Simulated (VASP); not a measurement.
# TiClO (Pmmn) in VASP: notebook, part 2 of 2

VASP 6.6.1. Earlier steps stand in the parts before.

## 3. Single point, PBEsol (16.44 Å³/atom)

This run uses another cell than the first one, of 16.44 Å³/atom.

INCAR

```
PREC = Accurate
ENCUT = 520
EDIFF = 1E-6
ISMEAR = 0
SIGMA = 0.1
LREAL = False
LASPH = True
NELM = 100
ALGO = Normal
ISIF = 2
LWAVE = False
LCHARG = False
GGA = PS
NBANDS = 34
```

KPOINTS

```
regular mesh
0
Gamma
  12 10 6
```

POSCAR

```
TiClO
1.0
    3.2108015871      0.0000000000      0.0000000000
    0.0000000000      3.9715637378      0.0000000000
    0.0000000000      0.0000000000      7.7349613841
Ti Cl O
2 2 2
Direct
    0.0000000000      0.5000000000      0.0877045000
    0.5000000000      0.0000000000      0.9122955000
    0.5000000000      0.5000000000      0.3174227555
    0.0000000000      0.0000000000      0.6825772445
    0.5000000000      0.5000000000      0.9215992304
    0.0000000000      0.0000000000      0.0784007696
```

Potentials or basis: VASP PAW PBE potentials, release 64 (Ti_sv, Cl, O).

The run is started by

```
cat potpaw_PBE.64/Ti_sv/POTCAR potpaw_PBE.64/Cl/POTCAR potpaw_PBE.64/O/POTCAR > POTCAR
mpirun -np 1 vasp_std > vasp.out
```

OUTCAR:

```text
PREC = Accurate
   ENCUT = 520
   EDIFF = 1E-6
   ISMEAR = 0
   LREAL = False
   LASPH = True
   NELM = 100
   ISIF = 2
   GGA = PS

 ion  position               nearest neighbor table
   1  0.000  0.500  0.088-   6 1.99   6 1.99   5 2.06   5 2.06   3 2.39   3 2.39   2 2.89   2 2.89
                             2 2.89   2 2.89
   2  0.500  0.000  0.912-   5 1.99   5 1.99   6 2.06   6 2.06   4 2.39   4 2.39   1 2.89   1 2.89
                             1 2.89   1 2.89
   3  0.500  0.500  0.317-   1 2.39   1 2.39
   4  0.000  0.000  0.683-   2 2.39   2 2.39
   5  0.500  0.500  0.922-   2 1.99   2 1.99   1 2.06   1 2.06
   6  0.000  0.000  0.078-   1 1.99   1 1.99   2 2.06   2 2.06

  LATTYP: Found a simple orthorhombic cell.
 ALAT       =     3.2108015871
 B/A-ratio  =     1.2369383875
 C/A-ratio  =     2.4090437152

  Lattice vectors:

 A1 = (   3.2108015871,   0.0000000000,   0.0000000000)
 A2 = (   0.0000000000,   3.9715637378,   0.0000000000)
 A3 = (   0.0000000000,   0.0000000000,   7.7349613841)

Analysis of symmetry for initial positions (statically):
=====================================================================
 Subroutine PRICEL returns:
[... 187 lines left out ...]
 Fermi energy:         5.0122380496

 k-point     1 :       0.0000    0.0000    0.0000
  band No.  band energies     occupation
      1     -52.9432      2.00000
      2     -52.8387      2.00000
      3     -29.4279      2.00000
      4     -29.4122      2.00000
      5     -29.3438      2.00000
      6     -29.2819      2.00000
[... 877 lines left out ...]
     33       8.6785      0.00000
     34       8.8692      0.00000

 [... further k-points ...]

------------------------ aborting loop because EDIFF is reached ----------------------------------------

  FORCE on cell =-STRESS in cart. coord.  units (eV):
  Direction    XX          YY          ZZ          XY          YZ          ZX
  --------------------------------------------------------------------------------------
  -------------------------------------------------------------------------------------
  Total        0.2998620      0.4235323      0.1960231      0.0000000      0.0000000      0.0000000
  in kB        4.8707832      6.8796117      3.1840847      0.0000000      0.0000000      0.0000000
  external PRESSURE =       4.9781599 kB  Pullay stress =       0.0000000 kB

 VOLUME and BASIS-vectors are now :
 -----------------------------------------------------------------------------
  energy-cutoff  :      520.00
  volume of cell :       98.64
      direct lattice vectors                 reciprocal lattice vectors
     3.210801587  0.000000000  0.000000000     0.311448706  0.000000000  0.000000000
     0.000000000  3.971563738  0.000000000     0.000000000  0.251789992  0.000000000
     0.000000000  0.000000000  7.734961384     0.000000000  0.000000000  0.129283128

 POSITION                                       TOTAL-FORCE (eV/Angst)
 -----------------------------------------------------------------------------------
      0.00000      1.98578      0.67839         0.000000      0.000000      0.046420
      1.60540      0.00000      7.05657         0.000000      0.000000     -0.046420
      1.60540      1.98578      2.45525         0.000000      0.000000      0.008120
      0.00000      0.00000      5.27971         0.000000      0.000000     -0.008120
      1.60540      1.98578      7.12853         0.000000      0.000000     -0.028397
      0.00000      0.00000      0.60643         0.000000      0.000000      0.028397
 -----------------------------------------------------------------------------------
    total drift:                                0.000000      0.000000      0.000000

  FREE ENERGIE OF THE ION-ELECTRON SYSTEM (eV)
  ---------------------------------------------------
  free  energy   TOTEN  =       -45.4206005599 eV

  energy  without entropy=      -45.4088261347  energy(sigma->0) =      -45.41471335
```

OSZICAR:

```text
N       E                     dE             d eps       ncg     rms          rms(c)
DAV:   1     0.641159620113E+03    0.64116E+03   -0.24702E+04 11424   0.159E+03
DAV:   2     0.432883706722E+02   -0.59787E+03   -0.56793E+03 12246   0.472E+02
DAV:   3    -0.468039092174E+02   -0.90092E+02   -0.87984E+02 17020   0.172E+02
DAV:   4    -0.534269574065E+02   -0.66230E+01   -0.65941E+01 17350   0.424E+01
DAV:   5    -0.538217331650E+02   -0.39478E+00   -0.39465E+00 16242   0.823E+00    0.241E+01
DAV:   6    -0.457214470723E+02    0.81003E+01   -0.37774E+01 16584   0.573E+01    0.878E+00
DAV:   7    -0.455205137957E+02    0.20093E+00   -0.57495E+00 15248   0.193E+01    0.715E+00
DAV:   8    -0.454890692586E+02    0.31445E-01   -0.14248E+00 13324   0.109E+01    0.251E+00
DAV:   9    -0.454240578396E+02    0.65011E-01   -0.21072E-01 14590   0.482E+00    0.841E-01
DAV:  10    -0.454206972497E+02    0.33606E-02   -0.28178E-02 15966   0.122E+00    0.402E-01
DAV:  11    -0.454208820875E+02   -0.18484E-03   -0.29773E-03 14314   0.419E-01    0.239E-01
DAV:  12    -0.454205579089E+02    0.32418E-03   -0.19259E-03 14476   0.355E-01    0.442E-02
DAV:  13    -0.454205830107E+02   -0.25102E-04   -0.24545E-04 13492   0.124E-01    0.656E-02
DAV:  14    -0.454205945155E+02   -0.11505E-04   -0.39778E-05 15510   0.451E-02    0.177E-02
DAV:  15    -0.454205998828E+02   -0.53672E-05   -0.28632E-05 13088   0.320E-02    0.817E-03
DAV:  16    -0.454206005599E+02   -0.67714E-06   -0.54984E-06 10296   0.145E-02
   1 F= -.45420601E+02 E0= -.45414713E+02  d E =-.117744E-01
```

stdout:

```text
POSCAR found type information on POSCAR TiClO
 POSCAR found :  3 types and       6 ions
 scaLAPACK will be used
 -----------------------------------------------------------------------------
|                                                                             |
|                                                                             |
|     You enforced a specific xc type in the INCAR file but a different       |
|     I HOPE YOU KNOW WHAT YOU ARE DOING!                                     |
|                                                                             |
 -----------------------------------------------------------------------------

 LDA part: xc-table for (Slater+PW92), standard interpolation
 POSCAR, INCAR and KPOINTS ok, starting setup
 FFT: planning ... GRIDC
 FFT: planning ... GRID_SOFT
 FFT: planning ... GRID
 WAVECAR not read
 entering main loop
```

Run time: 5.5 min. Hardware: 1 thread of Intel Xeon Platinum 8488C (Sapphire Rapids), shared host; peak memory 0.54 GiB.

What came out:

| Item | Value |
| --- | --- |
| Free energy | -45.4206 eV |
| Pressure | 0.5 GPa |
| Largest force | 0.046 eV/Å |
| Band gap on the k mesh | zero (bands 25 and 26 overlap by 1.93 eV) |

Forces in eV/Å, atoms in the order of the input:
```
Ti   0.000  0.000  0.046
Ti   0.000  0.000 -0.046
Cl   0.000  0.000  0.008
Cl   0.000  0.000 -0.008
O    0.000  0.000 -0.028
O    0.000  0.000  0.028
```

Caveat: the PAW data sets were made with another functional, which shifts forces and pressure a little; semilocal functionals often make such compounds metallic where correlation or magnetic order opens a gap, which also shifts bond lengths.
